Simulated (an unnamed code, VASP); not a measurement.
# NiS in two plane-wave programs, part 2 of 2

Aim: how closely do two programs agree when they are given the same cell, functional and k mesh?

VASP 6.6.1 and the unnamed code.

So far: The starting structure; VASP: band structure, PBE0.

## 3. The unnamed code: band structure, PBE0

Level of this step: the unnamed code beside VASP: Kohn-Sham DFT, plane waves, PBE0 (unnamed code).

The unnamed code runs on its default PAW (the set named soft_2) files.

The same cell, functional, mesh and smearing now go to the unnamed code, which takes its cutoff from its data sets.

input.yaml reads:

```yaml
crystal:
  lattice:
    - [3.4395, 0.0, 0.0]
    - [-1.71975, 2.9786943763, 0.0]
    - [0.0, 0.0, 5.3514]
  atoms:
    - { symbol: Ni, position: [0.0, 0.0, 0.5], spin: 1.0 }
    - { symbol: Ni, position: [0.0, 0.0, 0.0], spin: -1.0 }
    - { symbol: S, position: [0.6666666667, 0.3333333333, 0.75] }
    - { symbol: S, position: [0.3333333333, 0.6666666667, 0.25] }
hamiltonian:
  xc: pbe0
  pseudopotentials: { kind: paw }
magnetization:
  spin_polarized: true
kpoints:
  mp_grid: { grid: [5, 5, 3] }
  band_path:
    path:
      - [0.0, 0.0, 0.0]
      - [0.44444, 0.0, 0.0]
      - [0.38889, 0.22222, 0.0]
      - [0.18519, 0.18519, 0.0]
      - [0.0, 0.0, 0.11111]
      - [0.0, 0.0, 0.5]
      - [0.44444, 0.0, 0.5]
      - [0.38889, 0.22222, 0.5]
      - [0.18519, 0.18519, 0.5]
      - [0.5, 0.0, 0.38889]
      - [0.33333, 0.33333, 0.0]
      - [0.33333, 0.33333, 0.5]
    npoints: 1
scf:
  occupations: { method: gaussian, width: 0.03 }
  n_extra_bands: 11
output:
  forces: true
  stress: true
  eigenvalues: true
```

Started as:

```
$ dft run input.yaml --threads 4 --pin off --max-ram 9216MiB --backend cpu --events-out ev --progress --plain --runs-dir out
```

Numbers of over 12 decimals in the logs are rounded to 6 here.

The program printed:

```text
Warning: output.stress: scf.convergence.dr2_threshold = 1e-7 eV (the SCF's general default) is looser than the 4e-10 eV advised for a printed stress (1e-10 eV for each atom of the cell: 4). What an SCF threshold leaves in a stress goes as its square root, and in the free energy as the threshold itself, and one threshold admits the most on a small cell: [figures from the program's tests cut] Set scf.convergence.dr2_threshold to 4e-10 eV or tighter. The threshold is an SCF's pass mark: one that does not reach it within its budget of iterations ends unconverged, or closes short of it on a stop that the run arms, and scf.convergence.dr2_threshold's page says what that costs each kind of run
Warning: output.stress: scf.exx.energy_threshold = 1e-6 eV is looser than the 4e-8 eV advised for a stress under a hybrid functional (1e-8 eV for each atom of the cell: 4). Every SCF of the exchange loop can meet its threshold on dr2 while the loop round them stops early: no threshold on dr2 bounds what that leaves in the stress. Set scf.exx.energy_threshold to 4e-8 eV or tighter. The threshold is the loop's pass mark: a loop that does not reach it within its budget of cycles ends unconverged, and scf.exx.energy_threshold's page has the law
scf.n_extra_bands = 11 over 24 filled bands (N_el = 48.0): the run solves 35 bands
Engine: dft, aarch64-unknown-linux-gnu
Pseudopotentials: kind: paw
Pseudopotential: Ni, paw, valence charge 18, recommended cutoff 420 eV (normal), Ni.paw
Pseudopotential: S, paw, valence charge 6, recommended cutoff 420 eV (normal), S.paw
Functional definition: PBE0
  parameter a = 0.25
  parameter kappa = 0.804
  parameter beta = 0.066725
  exchange = (1 - a)*pbe_x(kappa = kappa, mu = beta*pi^2/3) + a*exact_x
  correlation = pbe_c(beta = beta)
Crystal: 4 atoms, lattice volume = 54.826 Å³
Basis set: ecut = 420 eV, 1085 PW (Γ), exchange–correlation on 48×48×72 points (8 copies of the dense FFT grid, shifted against one another)
Bands: 35, of which v1, the nominal top of the filled ones, is band 24 counted from 1 (23 counted from 0)
Symmetry: 12 space group operations
Space group: P-3m1 (ITA 164), of the structure as read, at distance tolerance 3.8e-5 Å
Magnetic group: BNS 194.269 (UNI 1499), of the structure as read, at distance tolerance 3.8e-5 Å
k-points: 12 of 75
Non-local potential: Ni, projectors of the file, l = 0: 3, l = 1: 2, l = 2: 3, l = 3: 1
Non-local potential: S, projectors of the file, l = 0: 2, l = 1: 2, l = 2: 2
PAW form: soft (Blöchl's): semilocal exchange-correlation on the pseudo side does not see the compensation charge
PAW frozen core: Ni, regenerated for the run's functional, and the local potential with it (the file was generated under x = pbe(κ = 0.804, μ = 0.219515), c = pbe(β = 0.066725))
PAW frozen core: S, regenerated for the run's functional, and the local potential with it (the file was generated under x = pbe(κ = 0.804, μ = 0.219515), c = pbe(β = 0.066725))
PAW one-centre angular grid: Ni, 590 points (default); XC on 64 Gauss nodes
PAW one-centre angular grid: S, 110 points (default); XC on 64 Gauss nodes
Initial density: superposition of atomic densities (chi_scale 0.1, normalization cell)
Starting moments: Σ|m| = 2 μB on 2 of 4 sites
Starting magnetic order: altermagnet, g-wave, bulk spin-momentum locking; spin-degenerate planes through Γ normal to [0 0 1], [1 -1 0], [1 2 0], [2 1 0] of the run's lattice
Initial wavefunctions: pseudopotential atomic-orbital guess
Functional: x = pbe(κ = 0.804, μ = 0.219515), c = pbe(β = 0.066725), warm-up for x = 0.75 pbe(κ = 0.804, μ = 0.219515) + 0.25 exact, c = pbe(β = 0.066725)
iter 1 solved again at ethr=1.95e-2 eV; its pass at ethr=1.00e-1 eV (dr2=9.37e0 eV) is discarded
SCF iter   1: F=—  HF=-13485.569426 eV  |F-HF|=—  |Δ(HF+E_count)|=         —  Δρ=9.37e-2 (↑9.37e-2 ↓9.37e-2)  dr2=9.50e0  dr2_m=1.62e0  M=-0.000 μB ∫|m|=0.648 μB  β_m=0.30  ethr=1.95e-2  ⟨swp⟩=2.1  Hψ=4305  notcnv=0
preconditioner: auto → Kerker (q_TF=auto, 2.668 Å⁻¹)  [metal: Δε(μ)=0.013 eV  Ē_g=11.768 eV  σ=0.030 eV  W_gap=0.24  n_scr=22 (ndim 8)  ℏωp=28.4 eV  f_vac=0.000  D(μ)=9.20/eV (n_scr^D=146)]
spin=Collinear: Kerker preconditioning applied to the charge; magnetization (m = ρ↑ − ρ↓) channel mixes plain (no charge-response kernel on spin).
iter 2 solved again at ethr=6.97e-4 eV; its pass at ethr=1.95e-2 eV (dr2=3.34e-1 eV) is discarded
SCF iter   2: F=—  HF=-13484.775873 eV  |F-HF|=—  |Δ(HF+E_count)|=   7.94e-1  Δρ=3.23e-2 (↑3.23e-2 ↓3.22e-2)  dr2=3.85e-1  dr2_m=2.56e-1  M=0.000 μB ∫|m|=1.062 μB  β_m=0.30  ethr=6.97e-4  ⟨swp⟩=4.4  Hψ=3757  notcnv=0  defer=5
preconditioner: auto → none  [insulator: Δε(μ)=0.069 eV  Ē_g=11.219 eV  σ=0.030 eV  W_gap=0.90  n_scr=22 (ndim 8)  ℏωp=28.4 eV  f_vac=0.000  D(μ)=1.76/eV (n_scr^D=10)]
SCF iter   3: F=—  HF=-13484.647187 eV  |F-HF|=—  |Δ(HF+E_count)|=   1.29e-1  Δρ=2.35e-2 (↑2.33e-2 ↓2.35e-2)  dr2=2.28e-1  dr2_m=1.86e-1  M=0.000 μB ∫|m|=0.995 μB  β_m=0.30  ethr=6.97e-4  ⟨swp⟩=3.3  Hψ=1996  notcnv=0  defer=5
SCF iter   4: F=—  HF=-13484.594712 eV  |F-HF|=—  |Δ(HF+E_count)|=   5.25e-2  Δρ=1.41e-2 (↑1.41e-2 ↓1.05e-2)  dr2=1.29e-2  dr2_m=7.37e-2  M=-0.003 μB ∫|m|=1.036 μB  β_m=0.30  ethr=4.74e-4  ⟨swp⟩=3.3  Hψ=1822  notcnv=0  defer=3
[...]
Frozen-core exchange: fock
[...]
preconditioner: auto → none  [insulator: Δε(μ)=3.142 eV  Ē_g=14.840 eV  σ=0.030 eV  W_gap=1.00  n_scr=22 (ndim 8)  ℏωp=28.4 eV  f_vac=0.000  D(μ)=0.00/eV (n_scr^D=0)]
SCF iter   2: F=—  HF=-13484.112083 eV  |F-HF|=—  |Δ(HF+E_count)|=   1.62e-7  Δρ=1.04e-5 (↑1.04e-5 ↓7.63e-6)  dr2=6.32e-8  dr2_m=2.27e-8  M=0.000 μB ∫|m|=3.340 μB  β_m=0.45  ethr=2.04e-10  ⟨swp⟩=4.1  Hψ=2339  notcnv=0
SCF iter   3: F=—  HF=-13484.112083 eV  |F-HF|=—  |Δ(HF+E_count)|=   5.79e-9  Δρ=6.73e-6 (↑4.48e-6 ↓6.73e-6)  dr2=1.77e-8  dr2_m=1.01e-8  M=0.000 μB ∫|m|=3.340 μB  β_m=0.54  ethr=1.21e-10  ⟨swp⟩=3.2  Hψ=1522  notcnv=0  defer=1
SCF iter   4: F=—  HF=-13484.112083 eV  |F-HF|=—  |Δ(HF+E_count)|=   3.42e-9  Δρ=2.63e-6 (↑2.63e-6 ↓1.52e-6)  dr2=5.91e-9  dr2_m=9.30e-10  M=0.000 μB ∫|m|=3.340 μB  β_m=0.56  ethr=3.50e-11  ⟨swp⟩=3.9  Hψ=1847  notcnv=0  defer=1
SCF iter   5: F=—  HF=-13484.112083 eV  |F-HF|=—  |Δ(HF+E_count)|=  4.73e-11  Δρ=1.64e-6 (↑1.64e-6 ↓1.47e-6)  dr2=2.50e-9  dr2_m=4.04e-10  M=0.000 μB ∫|m|=3.340 μB  β_m=0.47  ethr=1.10e-11  ⟨swp⟩=3.8  Hψ=1774  notcnv=0
SCF iter   6: F=-13484.112083 eV  HF=-13484.112083 eV  |F-HF|=3.46e-11  |Δ(HF+E_count)|=  6.80e-10  Δρ=4.51e-7 (↑4.51e-7 ↓2.65e-7)  dr2=8.71e-11  dr2_m=4.69e-11  M=0.000 μB ∫|m|=3.340 μB  ethr=4.80e-12  ⟨swp⟩=3.0  Hψ=1613  notcnv=0
SCF 7 converged in 6 iterations: F = -13484.112083 eV  dr2 = 8.71e-11
  Residual-converged pass: ⟨swp⟩=3.0  Hψ=1753  notcnv=0  max |occ|·‖R‖ = 2.7e-7 eV (tolerance 2.7e-7 eV)  dr2=8.64e-11  dr2_m=4.72e-11  dr2_onsite=4.85e-11  max |Δocc| = 0.0e0
hybrid outer 6: dexx = +1.475e-7 eV, tail = 7.12e-9 eV, magnetization grown 1.0816 times (not accepted), Δε = 1.48e-3 eV (about 1.11e-4 eV left of the loop's levels), ΔF = 1.56e-4 eV/Å (tail 9.63e-5)
Frozen-core exchange: fock
SCF iter   1: F=—  HF=-13484.112083 eV  |F-HF|=—  |Δ(HF+E_count)|=         —  Δρ=9.63e-7 (↑7.49e-7 ↓9.63e-7)  dr2=5.73e-10  dr2_m=2.95e-10  M=0.000 μB ∫|m|=3.340 μB  β_m=0.30  ethr=7.42e-11  ⟨swp⟩=5.4  Hψ=2044  notcnv=0
SCF iter   2: F=—  HF=-13484.112083 eV  |F-HF|=—  |Δ(HF+E_count)|=  4.29e-10  Δρ=1.15e-6 (↑1.15e-6 ↓8.45e-7)  dr2=3.07e-10  dr2_m=4.39e-10  M=0.000 μB ∫|m|=3.340 μB  β_m=0.64  ethr=1.68e-12 (applied; sched 1.00e-12)  ⟨swp⟩=3.0  Hψ=1737  notcnv=0
SCF iter   3: F=—  HF=-13484.112083 eV  |F-HF|=—  |Δ(HF+E_count)|=  9.28e-11  Δρ=5.97e-7 (↑4.45e-7 ↓5.97e-7)  dr2=1.62e-10  dr2_m=8.04e-11  M=0.000 μB ∫|m|=3.340 μB  β_m=0.70  ethr=1.50e-12 (applied; sched 1.00e-12)  ⟨swp⟩=3.0  Hψ=1544  notcnv=0
SCF iter   4: F=—  HF=-13484.112083 eV  |F-HF|=—  |Δ(HF+E_count)|=  8.91e-11  Δρ=7.43e-7 (↑7.43e-7 ↓3.78e-7)  dr2=4.25e-10  dr2_m=4.81e-11  M=0.000 μB ∫|m|=3.340 μB  β_m=0.58  ethr=1.66e-12 (applied; sched 1.00e-12)  ⟨swp⟩=3.0  Hψ=1674  notcnv=0
SCF iter   5: F=-13484.112083 eV  HF=-13484.112083 eV  |F-HF|=1.27e-11  |Δ(HF+E_count)|=  1.09e-10  Δρ=1.82e-7 (↑1.82e-7 ↓9.52e-8)  dr2=1.76e-11  dr2_m=5.37e-12  M=0.000 μB ∫|m|=3.340 μB  ethr=1.37e-12 (applied; sched 1.00e-12)  ⟨swp⟩=2.4  Hψ=1429  notcnv=0
SCF 8 converged in 5 iterations: F = -13484.112083 eV  dr2 = 1.76e-11
  Residual-converged pass: ⟨swp⟩=3.0  Hψ=1659  notcnv=0  max |occ|·‖R‖ = 2.7e-7 eV (tolerance 2.7e-7 eV)  dr2=1.23e-11  dr2_m=5.85e-12  dr2_onsite=5.86e-12  max |Δocc| = 0.0e0
hybrid outer 7: dexx = +8.331e-10 eV, tail = 6.16e-11 eV, Δε = 6.30e-5 eV (about 1.29e-5 eV left of the loop's levels), ΔF = 2.37e-6 eV/Å (tail 2.19e-5)
NSCF: frozen V_eff on 12 k-points
this state was not tested for a lower state beside it, because the functional holds exact exchange (a hybrid, or Hartree-Fock), whose exchange loop this test does not read (fock_operator); the stability check (scf.self_checks: high) cannot read this state: a pseudopotential is PAW: the check reads norm-conserving sets alone
hybrid SCF converged: 7 outer / 61 inner (+24 warm-up), last move |dexx| = 8.33e-10 eV, tail = 6.16e-11 eV
Magnetization: 0.0000 μB (24.0000 up, 24.0000 down)
Absolute magnetization: 3.3420 μB (∫|ρ↑−ρ↓|, with the PAW one-centre terms)
Spin contamination: 1.7712 ħ² per cell (⟨S²⟩ above its minimum at these occupations)
Per-site moments (μB) at R_I (Å): [(1.428188, 0.987697), (-1.428188, 0.987697), (7.733050547178994e-8, 0.987697), (7.733050552777199e-8, 0.987697)]
Free energy (F): -13484.112083 eV
Frozen-core exchange: fock
Harris-Foulkes:  -13484.112083 eV  (|F-HF|=1.09e-11)
Internal energy: -13484.112083 eV  (E = F + TS)
E sigma→0 (E₀):  -13484.112083 eV
Fermi energy:    12.984442 eV
--- Per-component energies (eV) ---
  E_band       = -882.960241
  E_kinetic    = 775.643630
  E_local      = -8989.609417  (includes V_loc(G=0)·N_el)
  E_nonlocal   = 1345.880140
  E_hartree    = 3809.082601
  E_xc         = -280.065617
  E_vxc        = -303.478695  (∫ρ·V_xc dr)
  E_exx        = -237.100724  (= α·E_x^exact, valence–valence)
  E_paw        = -4316.952214  (= ΣΔE_a)
  E_vpaw       = -855.361013  (= ΣTr[D̂ρ^β])
  E_aug_tail   = 0.000975  (compensation charges beyond the density's cutoff)
  E_ewald      = -5590.368044
  E_core_change = -0.623414  (= ΣΔE_core)
  E_smearing   = -0.000000  (= −TS)
  E_closure    = 0.000002  (closes the sum)
  Σ components = -13484.112083   (vs F -13484.112083, Δ=0.00e0)
--- Forces (eV/Å), atoms counted from 1 ---
  atom   1  Ni     0.00000000     0.00000000     0.00000000
  atom   2  Ni     0.00000000    -0.00000000     0.00000000
  atom   3  S     -0.00000000    -0.00000000     0.00000045
  atom   4  S     -0.00000000     0.00000000    -0.00000045
  max |Σ_I F_I| component: 3.70e-17 eV/Å
--- Stress (GPa, compression-positive) ---
        6.489003      -0.000000       0.000000
       -0.000000       6.489003       0.000000
        0.000000      -0.000000       8.795574
  P = ⅓ Tr σ = 7.2579 GPa (72.579 kbar)
--- Band table (eV; the first three rows and the last of 24) ---
  k-point 0 ↑: bands = [... 20 lower, 9.7005, 10.6056, 10.6056, 11.3557, 15.4788, 15.4788, 17.3063, 18.1196, ... 7 higher]
  k-point 1 ↑: bands = [... 20 lower, 9.0828, 9.6737, 11.4135, 11.4135, 15.4331, 15.4331, 18.1284, 19.1803, ... 7 higher]
  k-point 2 ↑: bands = [... 20 lower, 9.2792, 9.3844, 10.2134, 11.3119, 15.0780, 15.5196, 18.6254, 19.7928, ... 7 higher]
  k-point 11 ↓: bands = [... 20 lower, 8.5383, 8.7673, 9.7653, 10.2293, 14.8755, 15.5761, 18.0460, 19.7110, ... 7 higher]
```

It took 94 s on 4 threads of Arm Neoverse V1, shared host; peak memory 1 GiB; 5.7 min of CPU time.

The column dr2 measures how far the density is from self-consistency, as an energy; F and HF (Harris–Foulkes) agree once it is small.

## 4. Comparison

Known differences besides the PAW data sets themselves: exact exchange at q = 0 is treated differently, which shows on coarse meshes; VASP keeps PBE cores, the unnamed code makes them for the functional; the data sets hold 48 valence electrons in the unnamed code (default PAW (the set named soft_2) files) and 32 in VASP; the cutoff is 420 eV in the unnamed code and 350 eV in VASP; VASP takes a coarser grid for exact exchange (PRECFOCK = Fast); site moments are counted in spheres of each program's own size. Total energies have different zeros and are not compared.

Compared:

```csv
quantity,unnamed code,VASP,difference
moment on Ni1 (μB),1.43,1.37,+0.06
moment on Ni2 (μB),-1.43,-1.37,-0.06
```

## 5. What came out

| Item | Value |
| --- | --- |
| difference in moment on Ni1 (band structure, PBE0) | 0.062 μB |

**Reading.** The difference in moment on Ni1 is 0.062 μB (band structure, PBE0). How closely two codes agree says nothing of how well the functional describes the real material.

[Lines on the potential files, build, host, timing and source positions are cut from VASP's logs without a mark.]

[Logs are printed without paths, hosts, clocks, repeated set-up lines and the standing remarks that a program may print on its own settings, such as how far it seeks lower states.]

[Hosts, paths, dates, database ids (printed as entryN), source tags and the programs' standing remarks are cut or masked in the printed files.]
